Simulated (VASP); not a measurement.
# Sn2Pt (Fm-3m) in VASP: a series of runs

Runs on Sn2Pt. Level: r2SCAN. Tasks: electric field gradients.

All numbers are computed with VASP 6.6.1; they aren't measurements. Logs are shortened: lines on timing, memory, paths and dates and some standing lists are left out, and cuts for length are marked.

**1. The cell of the first run**

The structure is cubic, space group Fm-3m (No. 225). The conventional cell has a = 6.486 Å, b = 6.486 Å, c = 6.486 Å, α = 90.00°, β = 90.00°, γ = 90.00°. Within 3.7 Å of Sn (site symmetry -43m) lie 4 Pt at 2.81 Å and 6 Sn at 3.24 Å. Pt (site symmetry m-3m) has 8 Sn at 2.81 Å within 3.7 Å.

**2. Electric field gradients, r2SCAN**

Contents of POSCAR:

```
Sn2Pt
1.0
    0.0000000000      3.2430962045      3.2430962045
    3.2430962045      0.0000000000      3.2430962045
    3.2430962045      3.2430962045      0.0000000000
Sn Pt
2 1
Direct
    0.7500000000      0.7500000000      0.7500000000
    0.2500000000      0.2500000000      0.2500000000
    0.0000000000      0.0000000000      0.0000000000
```

Contents of INCAR.step1:

```
PREC     = Accurate       # precision mode
ENCUT    = 520            # plane-wave cutoff, eV
ISMEAR   = -1             # smearing method
SIGMA    = 0.03           # smearing width, eV
LREAL    = F              # projectors in reciprocal space
LASPH    = T              # aspherical terms in the spheres
NELM     = 100            # most SCF steps
NBANDS   = 26             # bands
GGA      = PE             # functional
ALGO     = Normal         # electronic algorithm
EDIFF    = 1E-4           # SCF threshold, eV
LWAVE    = T              # write WAVECAR
LCHARG   = F              # write CHGCAR
```

Contents of INCAR.step2:

```
PREC     = Accurate       # precision mode
ENCUT    = 520            # plane-wave cutoff, eV
EDIFF    = 1E-8           # SCF threshold, eV
ISMEAR   = -1             # smearing method
SIGMA    = 0.03           # smearing width, eV
LREAL    = F              # projectors in reciprocal space
LASPH    = T              # aspherical terms in the spheres
NELM     = 100            # most SCF steps
ALGO     = Normal         # electronic algorithm
ISIF     = 2              # what is computed and relaxed
LWAVE    = F              # write WAVECAR
LCHARG   = F              # write CHGCAR
METAGGA  = R2SCAN         # meta-GGA
LMIXTAU  = T            
LEFG     = T            
NBANDS   = 26             # bands
ISTART   = 1
```

Contents of KPOINTS:

```
regular mesh
0
Gamma
  10 10 10
```

Potentials or basis: VASP PAW PBE potentials, release 64 (Sn_d, Pt).

Command:

```sh
cat potpaw_PBE.64/Sn_d/POTCAR potpaw_PBE.64/Pt/POTCAR > POTCAR
cp INCAR.step1 INCAR
mpirun -np 1 vasp_std > vasp.out
cp INCAR.step2 INCAR
mpirun -np 1 vasp_std > vasp.out
```

OUTCAR:

```text
PREC = Accurate
   ENCUT = 520
   EDIFF = 1E-8
   ISMEAR = -1
   LREAL = F
   LASPH = T
   NELM = 100
   ISIF = 2
   METAGGA = R2SCAN
   ISTART = 1

 ion  position               nearest neighbor table
   1  0.750  0.750  0.750-   3 2.81   3 2.81   3 2.81   3 2.81   2 3.24   2 3.24   2 3.24   2 3.24
                             2 3.24   2 3.24
   2  0.250  0.250  0.250-   3 2.81   3 2.81   3 2.81   3 2.81   1 3.24   1 3.24   1 3.24   1 3.24
                             1 3.24   1 3.24
   3  0.000  0.000  0.000-   1 2.81   1 2.81   1 2.81   1 2.81   2 2.81   2 2.81   2 2.81   2 2.81

  LATTYP: Found a face centered cubic cell.
 ALAT       =     6.4861924090

  Lattice vectors:

 A1 = (   0.0000000000,   3.2430962045,   3.2430962045)
 A2 = (   3.2430962045,   0.0000000000,   3.2430962045)
 A3 = (   3.2430962045,   3.2430962045,   0.0000000000)

Analysis of symmetry for initial positions (statically):
=====================================================================
 Subroutine PRICEL returns:
 Original cell was already a primitive cell.

 Routine SETGRP: Setting up the symmetry group for a
 face centered cubic supercell.

 Subroutine GETGRP returns: Found 48 space group operations
 (whereof 48 operations were pure point group operations)
 out of a pool of 48 trial point group operations.

The static configuration has the point symmetry O_h .

Analysis of symmetry for dynamics (positions and initial velocities):
=====================================================================
 Subroutine PRICEL returns:
 Original cell was already a primitive cell.

 Routine SETGRP: Setting up the symmetry group for a
 face centered cubic supercell.

 Subroutine GETGRP returns: Found 48 space group operations
 (whereof 48 operations were pure point group operations)
 out of a pool of 48 trial point group operations.

The dynamic configuration has the point symmetry O_h .

 Subroutine INISYM returns: Found 48 space group operations
 (whereof 48 operations are pure point group operations),
 and found     1 'primitive' translations

----------------------------------------------------------------------------------------

                                     Primitive cell

  volume of cell :      68.2197

  direct lattice vectors                    reciprocal lattice vectors
     0.000000000  3.243096205  3.243096205    -0.154173656  0.154173656  0.154173656
     3.243096205  0.000000000  3.243096205     0.154173656 -0.154173656  0.154173656
     3.243096205  3.243096205  0.000000000     0.154173656  0.154173656 -0.154173656

  length of vectors
     4.586430636  4.586430636  4.586430636     0.267036606  0.267036606  0.267036606

  position of ions in fractional coordinates (direct lattice)
     0.750000000  0.750000000  0.750000000
     0.250000000  0.250000000  0.250000000
     0.000000000  0.000000000  0.000000000

  ion indices of the primitive-cell ions
   primitive index   ion index
                 1           1
                 2           2
                 3           3

----------------------------------------------------------------------------------------

 KPOINTS: regular mesh

Automatic generation of k-mesh.
 Grid dimensions read from file:
 generate k-points for:   10   10   10

 Generating k-lattice:

  Cartesian coordinates                     Fractional coordinates (reciprocal lattice)
    -0.015417366  0.015417366  0.015417366     0.100000000  0.000000000  0.000000000
     0.015417366 -0.015417366  0.015417366     0.000000000  0.100000000  0.000000000
     0.015417366  0.015417366 -0.015417366     0.000000000  0.000000000  0.100000000

  Length of vectors
     0.026703661  0.026703661  0.026703661

  Shift w.r.t. Gamma in fractional coordinates (k-lattice)
     0.000000000  0.000000000  0.000000000

 Subroutine IBZKPT returns following result:
 ===========================================

 Found     47 irreducible k-points:

 Following reciprocal coordinates:
            Coordinates               Weight
  0.000000  0.000000  0.000000      1.000000
  0.100000  0.000000  0.000000      8.000000
  0.200000  0.000000  0.000000      8.000000
  0.300000  0.000000  0.000000      8.000000
  0.400000  0.000000  0.000000      8.000000
  0.500000  0.000000  0.000000      4.000000
[... 16 lines left out ...]
  0.300000  0.300000  0.000000      6.000000
  0.400000  0.300000  0.000000     24.000000
 [... further k-points ...]
   k-points           NKPTS =     47   k-points in BZ     NKDIM =     47   number of bands    NBANDS=     26
   number of dos      NEDOS =    301   number of ions     NIONS =      3
   total plane-waves  NPLWV =  46656
   dimension x,y,z NGX =    36 NGY =   36 NGZ =   36
   dimension x,y,z NGXF=    72 NGYF=   72 NGZF=   72
   ions per type =               2   1
   NGX,Y,Z   is equivalent  to a cutoff of  13.05, 13.05, 13.05 a.u.
   NGXF,Y,Z  is equivalent  to a cutoff of  26.10, 26.10, 26.10 a.u.
 SYSTEM =  unknown system
   PREC   = accura    normal or accurate (medium, high low for compatibility)
   ISTART =      1    job   : 0-new  1-cont  2-samecut
   ICHARG =      0    charge: 1-file 2-atom 10-const
   ISPIN  =      1    spin polarized calculation?
   LNONCOLLINEAR =      F non collinear calculations
   LSORBIT =      F    spin-orbit coupling
   LASPH  =      T    aspherical Exc in radial PAW
   ENCUT  =  520.0 eV  38.22 Ry    6.18 a.u.   8.53  8.53  8.53*2*pi/ulx,y,z
   NELM   =    100;   NELMIN=  2; NELMDL=  0     # of ELM steps
   EDIFF  = 0.1E-07   stopping-criterion for ELM
   LREAL  =      F    real-space projection
   EDIFFG = 0.1E-06   stopping-criterion for IOM
   NSW    =      0    number of steps for IOM
   IBRION =     -1    ionic relax: 0-MD 1-quasi-New 2-CG
   NFREE  =      0    steps in history (QN), initial steepest desc. (CG)
   ISIF   =      2    stress and relaxation
   ISYM   =      2    0-nonsym 1-usesym 2-fastsym
   POTIM  = 0.5000    time-step for ionic-motion
   TEBEG  =    0.0;   TEEND  =   0.0 temperature during run
   PSTRESS=    0.0 pullay stress
   NELECT =      38.0000    total number of electrons
   NUPDOWN=      -1.0000    fix difference up-down
   EMIN   =  10.00;   EMAX   =-10.00  energy-range for DOS
   EFERMI =   0.00;   METHOD = LEGACY
   ISMEAR =    -1;   SIGMA  =   0.03  broadening in eV -4-tet -1-fermi 0-gaus
   EFERMI_NEDOS =   21; number of points for ismear=-14 and -15
   IALGO  =     38    algorithm
   IMIX   =      4    mixing-type and parameters
     AMIX     =   0.40;   BMIX     =  1.00
     AMIX_MAG =   1.60;   BMIX_MAG =  1.00
  volume/ion in A,a.u.               =      22.74       153.46
  Fermi-wavevector in a.u.,A,eV,Ry     =   1.346996  2.545453 24.686374  1.814397
  Thomas-Fermi vector in A             =   2.474782
   LORBIT       =      0    0 simple, 1 ext, 2 COOP (PROOUT), +10 PAW based schemes
   METAGGA = R2SCAN    functional components
   LHFCALC =     F    Hartree Fock is set to
   AEXX    =    0.0000 exact exchange contribution
   IVDW    =     0    specifies the selected vdW correction
   LEPSILON=     F    determine dielectric tensor
   LRPA    =     F    only Hartree local field effects (RPA)
 non-spin polarized calculation
  energy-cutoff  :      520.00
  volume of cell :       68.22
 maximum number of plane-waves:      1854
 NGX is ok and might be reduce to    36
   NGX = 17   NGY = 17   NGZ = 17

 number of electron      38.0000004 magnetization

 Free energy of the ion-electron system (eV)
  ---------------------------------------------------
  ext. energy  EPLUGINS =         0.00000000
  ---------------------------------------------------
  free energy    TOTEN  =      -102.31957574 eV

  energy without entropy =     -102.31686673  energy(sigma->0) =     -102.31822124

 E-fermi :   9.1970     XC(G=0): -11.9201

 val. band max:        9.1122690597   @ k =  -0.4000   0.5000   0.1000
 cond. band min:       9.2169420192   @ k =  -0.3000   0.1000   0.0000
 fundamental gap:      0.1046729595
 Fermi energy:         9.1970253393

 k-point     1 :       0.0000    0.0000    0.0000
  band No.  band energies     occupation
      1     -13.4950      2.00000
      2     -13.4950      2.00000
      3     -13.3963      2.00000
      4     -13.3963      2.00000
      5     -13.3963      2.00000
      6     -13.2544      2.00000
[... 18 lines left out ...]
     25      13.4386      0.00000
     26      13.4386      0.00000

 k-point     2 :       0.1000    0.0000    0.0000
  band No.  band energies     occupation
      1     -13.4864      2.00000
      2     -13.4864      2.00000
      3     -13.3949      2.00000
      4     -13.3927      2.00000
      5     -13.3927      2.00000
      6     -13.2576      2.00000
[... 18 lines left out ...]
     25      13.7025      0.00000
     26      13.7025      0.00000

 k-point     3 :       0.2000    0.0000    0.0000
  band No.  band energies     occupation
      1     -13.4614      2.00000
      2     -13.4614      2.00000
      3     -13.3892      2.00000
      4     -13.3821      2.00000
      5     -13.3821      2.00000
      6     -13.2669      2.00000
[... 572 lines left out ...]
 k-point    23 :       0.3000    0.3000    0.0000
  band No.  band energies     occupation
      1     -13.4834      2.00000
      2     -13.4154      2.00000
      3     -13.3526      2.00000
      4     -13.3479      2.00000
      5     -13.3479      2.00000
      6     -13.2957      2.00000
[... 18 lines left out ...]
     25      17.6629      0.00000
     26      17.8898      0.00000

 k-point    24 :       0.4000    0.3000    0.0000
  band No.  band energies     occupation
      1     -13.4731      2.00000
      2     -13.4147      2.00000
      3     -13.3358      2.00000
      4     -13.3355      2.00000
      5     -13.3314      2.00000
      6     -13.3186      2.00000
[... 18 lines left out ...]
     25      18.2459      0.00000
     26      18.7575      0.00000

 [... further k-points ...]

------------------------ aborting loop because EDIFF is reached ----------------------------------------

  FORCE on cell =-STRESS in cart. coord.  units (eV):
  Direction    XX          YY          ZZ          XY          YZ          ZX
  --------------------------------------------------------------------------------------
  -------------------------------------------------------------------------------------
  Total        0.0173155      0.0173155      0.0173155      0.0000000     -0.0000000     -0.0000000
  in kB        0.4066653      0.4066653      0.4066653      0.0000000     -0.0000000     -0.0000000
  external PRESSURE =       0.4066653 kB  Pullay stress =       0.0000000 kB

 VOLUME and BASIS-vectors are now :
 -----------------------------------------------------------------------------
  energy-cutoff  :      520.00
  volume of cell :       68.22
      direct lattice vectors                 reciprocal lattice vectors
     0.000000000  3.243096205  3.243096205    -0.154173656  0.154173656  0.154173656
     3.243096205  0.000000000  3.243096205     0.154173656 -0.154173656  0.154173656
     3.243096205  3.243096205  0.000000000     0.154173656  0.154173656 -0.154173656

 POSITION                                       TOTAL-FORCE (eV/Angst)
 -----------------------------------------------------------------------------------
      4.86464      4.86464      4.86464        -0.000000     -0.000000     -0.000000
      1.62155      1.62155      1.62155         0.000000      0.000000      0.000000
      0.00000      0.00000      0.00000        -0.000000      0.000000     -0.000000
 -----------------------------------------------------------------------------------
    total drift:                                0.000000      0.000000      0.000000

  FREE ENERGIE OF THE ION-ELECTRON SYSTEM (eV)
  ---------------------------------------------------
  free  energy   TOTEN  =      -102.3195757417 eV

  energy  without entropy=     -102.3168667330  energy(sigma->0) =     -102.31822124

 Electric field gradients (V/A^2)
---------------------------------------------------------------------
 ion       V_xx      V_yy      V_zz      V_xy      V_xz      V_yz
---------------------------------------------------------------------
   1      -0.000    -0.000    -0.000     0.000     0.000     0.000
   2      -0.000    -0.000    -0.000     0.000     0.000     0.000
   3       0.000     0.000     0.000     0.000     0.000     0.000
---------------------------------------------------------------------

 Electric field gradients after diagonalization (V/A^2)
 (convention: |V_zz| > |V_xx| > |V_yy|)
----------------------------------------------------------------------
 ion       V_xx      V_yy      V_zz     asymmetry (V_yy - V_xx)/ V_zz
----------------------------------------------------------------------
   1      -0.000    -0.000     0.000       0.000
   2      -0.000    -0.000     0.000       0.000
   3      -0.000    -0.000     0.000       0.000
----------------------------------------------------------------------

           NMR quadrupolar parameters

 Cq : quadrupolar parameter    Cq=e*Q*V_zz/h
 eta: asymmetry parameters     (V_yy - V_xx)/ V_zz
 Q  : nuclear electric quadrupole moment in mb (millibarn)
----------------------------------------------------------------------
 ion       Cq(MHz)       eta       Q (mb)
----------------------------------------------------------------------
   1       0.000       0.000       1.000
   2       0.000       0.000       1.000
   3       0.000       0.000       1.000
----------------------------------------------------------------------
```

Wall time 7.2 min (1 thread of Intel Xeon Platinum 8259CL at 2.50GHz (Skylake/Cascade Lake), shared host); peak memory 0.27 GiB.

Results:

```yaml
Free_energy: -102.3196 eV
Pressure: 0.0 GPa
Band_gap_on_the_k_mesh: zero (bands 19 and 20 overlap by 3.42 eV)
Largest_electric_field_gradient_by_atom: under 0.05 V/Å² on every atom
```

Caveat: the PAW data sets were made with another functional, which shifts forces and pressure a little; spin-orbit coupling is left out, which moves the levels of the heavy elements.

(Part 1 of 2 ends here.)

The gap in the log of VASP goes by the Fermi energy; the results here count the filled bands.